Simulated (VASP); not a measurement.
# LiRh: equation of state with r2SCAN

Crystal: LiRh.

```
Rh Li
1.0
     2.65230    0.00000    0.00000
    -1.32615    2.29696    0.00000
     0.00000    0.00000    4.32660
Rh Li
1 1
Direct
  0.66667 0.33333 0.00000
  0.00000 0.00000 0.50000
```

The cell comes from a database or a generator and needn't be the stable form of this composition.

```json
{"Program": "VASP 6.6.1", "Task": "equation of state", "Functional": "r2SCAN", "Potentials or basis": "VASP PAW PBE potentials, release 64 (Rh_pv, Li_sv)", "Cutoff": "520 eV", "k mesh": "11 × 11 × 6", "Occupations": "fermi-dirac, width 0.05 eV", "Spin": "no spin polarisation"}
```

- Equilibrium volume: 13.12 Å³/atom
- Bulk modulus at fixed shape and positions: 132 GPa
- Pressure derivative of the bulk modulus: 4.0 (rough: it moves with the points fitted)

Energy against volume, from the lowest point:
```csv
volume (Å³/atom),energy (meV/atom)
12.389,18.53
12.652,7.33
12.916,1.34
13.179,0.00
13.443,2.90
13.707,10.03
13.970,20.18
```

All runs of the series together: 11 min on 1 thread of Intel(R) Xeon(R) Platinum 8488C (Sapphire Rapids), on a shared host.

Caveat: the cutoff is under 1.25 times the usual one of these potentials, so pressure, stress and relaxed cells hold a basis-set (Pulay) error; the cell was scaled at fixed shape and fractional positions, which overstates the stiffness of a crystal with free parameters, most of all of layers and chains; the PAW data sets were made with another functional, which shifts forces and pressure a little.
